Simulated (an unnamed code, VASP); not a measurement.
# Cross-check of HfO2 between VASP and the unnamed code

Aim: how closely do two programs agree when they are given the same cell, functional and k mesh?

Main program and level: unnamed code; plane waves, with VASP 6.6.1 beside it; single point at PBE, single point at LDA and single point at PBE, spin-orbit coupling.

## 1. The starting structure

The structure is cubic, space group Fm-3m (No. 225). Conventional cell: a = 5.115 Å, b = 5.115 Å, c = 5.115 Å, α = 90.00°, β = 90.00°, γ = 90.00°. Nearest to Hf lie 8 O at 2.21 Å. Nearest to O lie 4 Hf at 2.21 Å. Farther neighbours and most contacts between anions are not listed.

## 2. The unnamed code: single point, PBE

The unnamed code runs on its default PAW (the set named soft_2) files.

A single point gives forces, pressure and levels at one fixed geometry, so differences don't come from the geometry; what else differs is listed under the comparison.

input.yaml reads:

```yaml
crystal:
  lattice:
    - [0.0, 2.5575, 2.5575]
    - [2.5575, 0.0, 2.5575]
    - [2.5575, 2.5575, 0.0]
  atoms:
    - { symbol: Hf, position: [0.0, 0.0, 0.0] }
    - { symbol: O, position: [0.75, 0.75, 0.75] }
    - { symbol: O, position: [0.25, 0.25, 0.25] }
hamiltonian:
  xc: pbe
  pseudopotentials: { kind: paw }
kpoints:
  mp_grid: { grid: [11, 11, 11] }
scf:
  occupations: { method: gaussian, width: 0.05 }
  n_extra_bands: 4
output:
  forces: true
  stress: true
  eigenvalues: true
```

Command:

```bash
$ dft run input.yaml --threads 2 --pin off --max-ram 4608MiB --backend cpu --events-out ev --progress --plain --runs-dir out
```

Numbers of over 12 decimals in the logs are rounded to 6 here.

Output:

```text
scf.n_extra_bands = 4 over 19 filled bands (N_el = 38.0): the run solves 23 bands
Engine: dft, x86_64-unknown-linux-gnu
Pseudopotentials: kind: paw
Pseudopotential: Hf, paw, valence charge 26, recommended cutoff 420 eV (normal), Hf.paw
Pseudopotential: O, paw, valence charge 6, recommended cutoff 420 eV (normal), O.paw
Functional definition: PBE
  parameter kappa = 0.804
  parameter beta = 0.066725
  exchange = pbe_x(kappa = kappa, mu = beta*pi^2/3)
  correlation = pbe_c(beta = beta)
Crystal: 3 atoms, lattice volume = 33.456 Å³
Basis set: ecut = 420 eV, 645 PW (Γ), exchange–correlation on 50×50×50 points (8 copies of the dense FFT grid, shifted against one another)
Bands: 23, of which v1, the nominal top of the filled ones, is band 19 counted from 1 (18 counted from 0)
Symmetry: 48 space group operations
Space group: Fm-3m (ITA 225), of the structure as read, at distance tolerance 3.2e-5 Å
k-points: 56 of 1331
Non-local potential: Hf, projectors of the file, l = 0: 3, l = 1: 2, l = 2: 2, l = 3: 3
Non-local potential: O, projectors of the file, l = 0: 2, l = 1: 2, l = 2: 1
PAW form: soft (Blöchl's): semilocal exchange-correlation on the pseudo side does not see the compensation charge
PAW one-centre angular grid: Hf, 590 points (default); XC on 64 Gauss nodes
PAW one-centre angular grid: O, 110 points (default); XC on 64 Gauss nodes
Initial density: superposition of atomic densities (neutral atoms: chi_scale 0, normalization atom), corrected by the library's trained network
Initial wavefunctions: pseudopotential atomic-orbital guess
Functional: x = pbe(κ = 0.804, μ = 0.219515), c = pbe(β = 0.066725)
SCF iter   1: F=—  HF=-16861.406326 eV  |F-HF|=—  |Δ(HF+E_count)|=         —  Δρ=2.41e-3  dr2=1.40e-3  ethr=1.77e-3  ⟨swp⟩=4.5  Hψ=4707  notcnv=0
preconditioner: auto → none  [insulator: Δε(μ)=3.810 eV  Ē_g=18.148 eV  σ=0.050 eV  W_gap=1.00  n_scr=14 (ndim 8)  ℏωp=38.5 eV  f_vac=0.066  D(μ)=0.00/eV (n_scr^D=0)  ε∞_Penn≈5.5]
SCF iter   2: F=—  HF=-16861.407248 eV  |F-HF|=—  |Δ(HF+E_count)|=   9.22e-4  Δρ=1.83e-3  dr2=8.16e-4  ethr=3.69e-6  ⟨swp⟩=2.0  Hψ=2670  notcnv=0
SCF iter   3: F=—  HF=-16861.407138 eV  |F-HF|=—  |Δ(HF+E_count)|=   1.10e-4  Δρ=6.76e-4  dr2=5.71e-5  ethr=2.15e-6  ⟨swp⟩=2.0  Hψ=1834  notcnv=0
SCF iter   4: F=—  HF=-16861.407415 eV  |F-HF|=—  |Δ(HF+E_count)|=   2.77e-4  Δρ=1.23e-4  dr2=4.28e-6  ethr=1.50e-7  ⟨swp⟩=2.0  Hψ=2295  notcnv=0
SCF iter   5: F=—  HF=-16861.407415 eV  |F-HF|=—  |Δ(HF+E_count)|=   7.92e-7  Δρ=5.59e-5  dr2=6.87e-7  ethr=1.13e-8  ⟨swp⟩=2.2  Hψ=1722  notcnv=0
SCF iter   6: F=-16861.407414 eV  HF=-16861.407414 eV  |F-HF|=5.53e-8  |Δ(HF+E_count)|=   9.39e-8  Δρ=1.17e-5  dr2=2.17e-8  ethr=2.63e-10  ⟨swp⟩=3.3  Hψ=5841  notcnv=0
SCF 1 converged in 6 iterations: F = -16861.407414 eV  dr2 = 2.17e-8
  greatest PAW one-centre occupation: 0.999 electrons in one spin orbital (limit 2), on the Hf atom at site 0 (counted from 0), in its partial waves of l = 3
SCF converged after 6 iterations
Free energy (F): -16861.407414 eV
Harris-Foulkes:  -16861.407414 eV  (|F-HF|=5.53e-8)
Internal energy: -16861.407414 eV  (E = F + TS)
E sigma→0 (E₀):  -16861.407414 eV
Fermi energy:    17.387978 eV
--- Per-component energies (eV) ---
  E_band       = 31.846048
  E_kinetic    = 769.827583
  E_local      = -5811.761637  (includes V_loc(G=0)·N_el)
  E_nonlocal   = -1147.596487
  E_hartree    = 2659.727053
  E_xc         = -447.325687
  E_vxc        = -454.251591  (∫ρ·V_xc dr)
  E_paw        = -7242.176036  (= ΣΔE_a)
  E_vpaw       = 1356.171935  (= ΣTr[D̂ρ^β])
  E_aug_tail   = 0.004955  (compensation charges beyond the density's cutoff)
  E_ewald      = -5642.107159
  E_smearing   = -0.000000  (= −TS)
  E_closure    = 0.000000  (closes the sum)
  Σ components = -16861.407414   (vs F -16861.407414, Δ=0.00e0)
--- Forces (eV/Å), atoms counted from 1 ---
  atom   1  Hf    -0.00000000    -0.00000000     0.00000000
  atom   2  O     -0.00000000     0.00000000     0.00000000
  atom   3  O     -0.00000000    -0.00000000     0.00000000
  max |Σ_I F_I| component: 3.47e-18 eV/Å
--- Stress (GPa, compression-positive) ---
       -2.460012       0.000000       0.000000
        0.000000      -2.460012      -0.000000
       -0.000000      -0.000000      -2.460012
  P = ⅓ Tr σ = -2.4600 GPa (-24.600 kbar)
--- Band table (eV; the first three rows and the last of 56) ---
  k-point 0: bands = [... 15 lower, 10.2960, 14.9189, 14.9189, 14.9189, 19.3478, 19.3478, 21.1023, 25.6339]
  k-point 1: bands = [... 15 lower, 10.5184, 14.6619, 14.7642, 14.7642, 19.5034, 19.5034, 21.4515, 25.2496]
  k-point 2: bands = [... 15 lower, 11.1016, 14.0611, 14.4112, 14.4112, 19.8283, 19.8283, 22.1626, 24.5475]
  k-point 55: bands = [... 15 lower, 12.8368, 13.0599, 14.1672, 15.2501, 20.1555, 20.6063, 22.3379, 22.5173]
```

The job ended after 0.96 s (2 threads of Intel Xeon Platinum 8375C at 2.90GHz (Ice Lake), shared host; peak memory 0.37 GiB).

The run ends at a pressure of -2.46 GPa.

## 3. VASP: single point, PBE

The same cell, functional, mesh and smearing now go to VASP, with its own data sets and cutoff.

Lines of VASP's logs that name or quote its potential files are left out.

INCAR reads:

```
SYSTEM = HfO2
PREC = Accurate
ENCUT = 520
EDIFF = 1E-07
NELM = 100
ISMEAR = 0
SIGMA = 0.05
LREAL = .FALSE.
ALGO = Normal
GGA = PE
NBANDS = 28
LWAVE = .FALSE.
LCHARG = .FALSE.
KPAR = 4
LOPTICS = .TRUE.
NEDOS = 2000
CSHIFT = 0.2
```

POSCAR reads:

```
HfO2
1.0
    0.0000000000      2.5575000000      2.5575000000
    2.5575000000      0.0000000000      2.5575000000
    2.5575000000      2.5575000000      0.0000000000
Hf O
1 2
Direct
    0.0000000000      0.0000000000      0.0000000000
    0.7500000000      0.7500000000      0.7500000000
    0.2500000000      0.2500000000      0.2500000000
```

KPOINTS reads:

```
Automatic mesh
0
Gamma
11 11 11
0 0 0
```

Potentials, in the order of the species: Hf_pv and O (PBE family, release 64).

Command:

```bash
$ mpirun -np 4 vasp_std
```

Output:

```text
[banner, memory and clock lines left out]
running    4 mpi-ranks, on    1 nodes
 distrk:  each k-point on    1 cores,    4 groups
 distr:  one band on    1 cores,    1 groups

 POSCAR found type information on POSCAR HfO
 POSCAR found :  2 types and       3 ions
 LDA part: xc-table for (Slater+PW92), standard interpolation
 POSCAR, INCAR and KPOINTS ok, starting setup
 FFT: planning ... GRIDC
 FFT: planning ... GRID_SOFT
 FFT: planning ... GRID
 WAVECAR not read
 entering main loop
       N       E                     dE             d eps       ncg     rms          rms(c)
DAV:   1     0.863941559474E+02    0.86394E+02   -0.11458E+04  3136   0.775E+02
DAV:   2    -0.323648338477E+02   -0.11876E+03   -0.11384E+03  3832   0.223E+02
DAV:   3    -0.360503924824E+02   -0.36856E+01   -0.36660E+01  3640   0.317E+01
DAV:   4    -0.360634131047E+02   -0.13021E-01   -0.13020E-01  3520   0.205E+00
DAV:   5    -0.360634606253E+02   -0.47521E-04   -0.47520E-04  3556   0.114E-01    0.453E+01
DAV:   6    -0.303926897398E+02    0.56708E+01   -0.13039E+01  3152   0.206E+01    0.410E+01
DAV:   7    -0.302805344775E+02    0.11216E+00   -0.49585E-01  3500   0.396E+00    0.284E+01
DAV:   8    -0.302536976086E+02    0.26837E-01   -0.24154E-01  3212   0.338E+00    0.795E+00
DAV:   9    -0.302329866018E+02    0.20711E-01   -0.37709E-02  3160   0.137E+00    0.308E+00
DAV:  10    -0.302335341129E+02   -0.54751E-03   -0.21209E-03  3436   0.264E-01    0.153E-01
DAV:  11    -0.302335475671E+02   -0.13454E-04   -0.11158E-04  3476   0.708E-02    0.306E-01
DAV:  12    -0.302335562315E+02   -0.86645E-05   -0.22693E-05  3424   0.240E-02    0.121E-02
DAV:  13    -0.302335568322E+02   -0.60070E-06   -0.84079E-07  3624   0.512E-03    0.932E-03
DAV:  14    -0.302335569949E+02   -0.16269E-06   -0.13267E-07  3300   0.171E-03    0.607E-04
DAV:  15    -0.302335569832E+02    0.11671E-07   -0.34815E-09  2124   0.346E-04
   1 F= -.30233557E+02 E0= -.30233557E+02  d E =-.885760E-13
 optical routines
 imaginary and real dielectric function
 recalculating local potential from charge density
 direction            1
 direction            2
 direction            3
```

Hardware: 4 MPI ranks of Intel Xeon Platinum 8488C (Sapphire Rapids), shared host.

Parts of OUTCAR (step 3):

```text
ion  position               nearest neighbor table
   1  0.000  0.000  0.000-   2 2.21   2 2.21   2 2.21   2 2.21   3 2.21   3 2.21   3 2.21   3 2.21

  LATTYP: Found a face centered cubic cell.
 ALAT       =     5.1150000000

 Subroutine GETGRP returns: Found 48 space group operations
 (whereof 48 operations were pure point group operations)

The static configuration has the point symmetry O_h .

 Found     56 irreducible k-points:

   k-points           NKPTS =     56   k-points in BZ     NKDIM =     56   number of bands    NBANDS=     28

   dimension x,y,z NGX =    28 NGY =   28 NGZ =   28
   dimension x,y,z NGXF=    56 NGYF=   56 NGZF=   56

   ENCUT  =  520.0 eV  38.22 Ry    6.18 a.u.   6.72  6.72  6.72*2*pi/ulx,y,z

   NELECT =      22.0000    total number of electrons

 k-points in reciprocal lattice and weights: Automatic mesh
   0.00000000  0.00000000  0.00000000       0.001
   0.09090909  0.00000000  0.00000000       0.006
   0.18181818  0.00000000  0.00000000       0.006
   0.27272727  0.00000000  0.00000000       0.006
   0.36363636  0.00000000  0.00000000       0.006
   0.45454545  0.00000000  0.00000000       0.006
   0.09090909  0.09090909  0.00000000       0.005
   0.18181818  0.09090909  0.00000000       0.018
   0.27272727  0.09090909  0.00000000       0.018
[...]
-0.36363636  0.45454545  0.18181818       0.018
  -0.27272727  0.45454545  0.18181818       0.018

 average (electrostatic) potential at core
       1 -37.7595       2 -69.7501       3 -69.7501

 E-fermi :   4.2560

 k-point     1 :       0.0000    0.0000    0.0000
  band No.  band energies     occupation
    ...
      7      -1.1270      2.00000
      8      -1.1270      2.00000
      9       3.4607      2.00000
     10       3.4607      2.00000
     11       3.4607      2.00000
     12       7.8699      0.00000
     13       7.8699      0.00000
     14       9.6798      0.00000
     15      14.1465      0.00000
     16      14.1465      0.00000
    ...

 k-point     2 :       0.0909    0.0000    0.0000
  band No.  band energies     occupation
    ...
      7      -1.0485      2.00000
      8      -0.9121      2.00000
      9       3.2041      2.00000
     10       3.3068      2.00000
     11       3.3068      2.00000
     12       8.0260      0.00000
     13       8.0260      0.00000
     14      10.0304      0.00000
     15      13.7642      0.00000
     16      14.0058      0.00000
    ...

 k-point     3 :       0.1818    0.0000    0.0000
  band No.  band energies     occupation
    ...
      7      -0.8340      2.00000
      8      -0.3453      2.00000
      9       2.6081      2.00000
     10       2.9565      2.00000
     11       2.9565      2.00000
     12       8.3521      0.00000
     13       8.3521      0.00000
     14      10.7416      0.00000
     15      13.0653      0.00000
     16      13.6857      0.00000
    ...

  Total       -1.2508398     -1.2508398     -1.2508398     -0.0000000      0.0000000      0.0000000
  in kB      -59.9011782    -59.9011782    -59.9011782     -0.0000000      0.0000000      0.0000000
  external PRESSURE =     -59.9011782 kB  Pullay stress =       0.0000000 kB

  energy-cutoff  :      520.00
  volume of cell :       33.46
      direct lattice vectors                 reciprocal lattice vectors
     0.000000000  2.557500000  2.557500000    -0.195503421  0.195503421  0.195503421
     2.557500000  0.000000000  2.557500000     0.195503421 -0.195503421  0.195503421
     2.557500000  2.557500000  0.000000000     0.195503421  0.195503421 -0.195503421

 POSITION                                       TOTAL-FORCE (eV/Angst)
 -----------------------------------------------------------------------------------
      0.00000      0.00000      0.00000         0.000000      0.000000      0.000000
      3.83625      3.83625      3.83625         0.000000      0.000000      0.000000
      1.27875      1.27875      1.27875        -0.000000     -0.000000     -0.000000
 -----------------------------------------------------------------------------------
    total drift:                                0.000000      0.000000      0.000000

  FREE ENERGIE OF THE ION-ELECTRON SYSTEM (eV)
  ---------------------------------------------------
  free  energy   TOTEN  =       -30.2335569832 eV

  energy  without entropy=      -30.2335569832  energy(sigma->0) =      -30.23355698

 plasma frequency squared (from intraband transitions) (eV^2)
  --------------------------------------------------------------------------------------
       0.000       0.000      -0.000
       0.000       0.000      -0.000
      -0.000      -0.000       0.000

[... 3 further parts left out ...]
```

Harder data sets than Hf_pv exist (the GW ones), and pressures, volumes and forces can shift noticeably with them.

## 4. Comparison

Known differences besides the PAW data sets themselves: the data sets hold 38 valence electrons in the unnamed code (default PAW (the set named soft_2) files) and 22 in VASP; the cutoff is 420 eV in the unnamed code and 520 eV in VASP; VASP leaves aspherical gradient terms in its spheres out (LASPH is not set), the unnamed code keeps them. Total energies have different zeros and are not compared.

Compared:

```
              quantity  unnamed  VASP  difference
        pressure (GPa)   -2.46  -5.99       +3.53
gap on the k mesh (eV)   3.791  3.800      -0.008
```

The unnamed code's pressure holds a Pulay correction of 0.87 GPa; VASP's holds none.

## 5. Further runs

The difference is large enough to ask for its cause, so further runs change the set-up of one program at a time, as the table lists.

```
                                        run  difference in pressure (GPa)
                                   as above                           3.5
   unnamed's larger PAW set (cutoff 900 eV)                           3.6
norm-conserving potentials (cutoff 1240 eV)                           3.5
```

Wall times of the further runs, in the table's order: the unnamed code 2.9 s and the unnamed code 4.2 s, on 2 threads of Intel Xeon Platinum 8375C at 2.90GHz (Ice Lake), shared host.

## 6. The unnamed code: single point, LDA

With cell and atoms fixed, the geometry can't cause a difference; cores, projectors, grids and the points listed under the comparison can.

Edit input.yaml of step 2 so:

```diff
@@ -10,3 +10,3 @@
 hamiltonian:
-  xc: pbe
+  xc: lda
   pseudopotentials: { kind: paw }
```

Command:

```bash
$ dft run input.yaml --threads 2 --pin off --max-ram 4608MiB --backend cpu --events-out ev --progress --plain --runs-dir out
```

Output:

```text
[...]
Crystal: 3 atoms, lattice volume = 33.456 Å³
Basis set: ecut = 420 eV, 645 PW (Γ)
Bands: 23, of which v1, the nominal top of the filled ones, is band 19 counted from 1 (18 counted from 0)
Symmetry: 48 space group operations
[...]
k-points: 56 of 1331
[...]
--- Band table (eV; the first three rows and the last of 56) ---
  k-point 0: bands = [... 15 lower, 9.8335, 14.5081, 14.5081, 14.5081, 18.7493, 18.7493, 20.5270, 25.1616]
  k-point 1: bands = [... 15 lower, 10.0615, 14.2473, 14.3468, 14.3468, 18.9120, 18.9120, 20.8764, 24.7656]
  k-point 2: bands = [... 15 lower, 10.6573, 13.6387, 13.9828, 13.9828, 19.2481, 19.2481, 21.5863, 24.0408]
  k-point 55: bands = [... 15 lower, 12.4042, 12.6273, 13.7407, 14.8440, 19.5761, 20.0184, 21.8622, 22.0403]
[key lines of the parts left out:]
SCF converged after 7 iterations
Free energy (F): -16592.865870 eV
Fermi energy:    16.876955 eV
P = ⅓ Tr σ = -16.5464 GPa (-165.464 kbar)
```

The job ended after 2.3 s (2 threads; peak memory 0.39 GiB).

The run ends at a pressure of -16.55 GPa.

## 7. VASP: single point, LDA

The same cell, functional (in two slightly different forms), mesh and smearing now go to VASP, with its own data sets and cutoff.

Edit INCAR of step 3 so:

```diff
@@ -9,3 +9,3 @@
 ALGO = Normal
-GGA = PE
+GGA = CA
 NBANDS = 28
```

POSCAR is that of step 3.

KPOINTS is that of step 3.

Command:

```bash
$ mpirun -np 4 vasp_std
```

Output:

```text
[banner, memory and clock lines left out]
running    4 mpi-ranks, on    1 nodes
[...]
|                                                                             |
|               ----> ADVICE to this user running VASP <----                  |
|                                                                             |
|     You enforced a specific xc type in the INCAR file but a different       |
|     [... a line on the potential file left out ...]
|     I HOPE YOU KNOW WHAT YOU ARE DOING!                                     |
|                                                                             |

 LDA part: xc-table for (Slater(with rela. corr.)+CA(PZ))
 , standard interpolation
 POSCAR, INCAR and KPOINTS ok, starting setup
[...]
entering main loop
       N       E                     dE             d eps       ncg     rms          rms(c)
DAV:   1     0.828495651050E+02    0.82850E+02   -0.11422E+04  3136   0.775E+02
DAV:   2    -0.347694584593E+02   -0.11762E+03   -0.11271E+03  3836   0.222E+02
DAV:   3    -0.384122587553E+02   -0.36428E+01   -0.36229E+01  3640   0.315E+01
DAV:   4    -0.384249986214E+02   -0.12740E-01   -0.12739E-01  3520   0.202E+00
[...]
DAV:  12    -0.330003274718E+02   -0.56694E-06   -0.80022E-06  3548   0.143E-02    0.266E-02
DAV:  13    -0.330003273686E+02    0.10316E-06   -0.20903E-07  3412   0.293E-03    0.398E-03
DAV:  14    -0.330003273716E+02   -0.29729E-08   -0.37869E-08  1884   0.962E-04
   1 F= -.33000327E+02 E0= -.33000327E+02  d E =-.562468E-11
 optical routines
 imaginary and real dielectric function
 recalculating local potential from charge density
 direction            1
 direction            2
 direction            3
```

Parts of OUTCAR (step 7):

```text
  Total       -3.9656695     -3.9656695     -3.9656695      0.0000000      0.0000000      0.0000000
  in kB     -189.9110247   -189.9110247   -189.9110247      0.0000000      0.0000000      0.0000000
  external PRESSURE =    -189.9110247 kB  Pullay stress =       0.0000000 kB

 POSITION                                       TOTAL-FORCE (eV/Angst)
 -----------------------------------------------------------------------------------
      0.00000      0.00000      0.00000         0.000000     -0.000000      0.000000
      3.83625      3.83625      3.83625         0.000000      0.000000      0.000000
      1.27875      1.27875      1.27875        -0.000000     -0.000000     -0.000000
 -----------------------------------------------------------------------------------
    total drift:                                0.000000      0.000000      0.000000

  FREE ENERGIE OF THE ION-ELECTRON SYSTEM (eV)
  ---------------------------------------------------
  free  energy   TOTEN  =       -33.0003273716 eV

  energy  without entropy=      -33.0003273716  energy(sigma->0) =      -33.00032737

[... 2 parts as in an earlier step ...]

[... 1 further part left out ...]
[key lines of the parts left out:]
E-fermi :   3.8568
```

## 8. Differences

What differs besides the data sets and the points named for the pairs above, as far as they apply: the two LDA forms differ slightly; the unnamed code makes its cores anew for this functional, VASP keeps those of its PBE data sets. Total energies have different zeros and are not compared.

Both answers:

```
              quantity  unnamed   VASP  difference
        pressure (GPa)  -16.55  -18.99       +2.44
gap on the k mesh (eV)   3.578   3.597      -0.020
```

The unnamed code's pressure holds a Pulay correction of 1.14 GPa; VASP's holds none.

## 9. Looking for the cause

The difference is large enough to ask for its cause, so further runs change the set-up of one program at a time, as the table lists.

```
                                                           run  difference in pressure (GPa)
                                                      as above                           2.4
cores kept as stored, as VASP does, whose cores stay as stored                           2.5
                      unnamed's larger PAW set (cutoff 900 eV)                           2.6
                   norm-conserving potentials (cutoff 1143 eV)                          -3.0
```

Wall times of the further runs, in the table's order: the unnamed code 0.92 s, the unnamed code 3.1 s and the unnamed code 2.3 s, on 2 threads of Intel Xeon Platinum 8375C at 2.90GHz (Ice Lake), shared host.

[end of part 1 of 2]

[Lines on the potential files, build, host, timing and source positions are cut from VASP's logs without a mark.]

[Logs are printed without paths, hosts, clocks, repeated set-up lines and the standing remarks that a program may print on its own settings, such as how far it seeks lower states.]

[Hosts, paths, dates, database ids (printed as entryN), source tags and the programs' standing remarks are cut or masked in the printed files.]
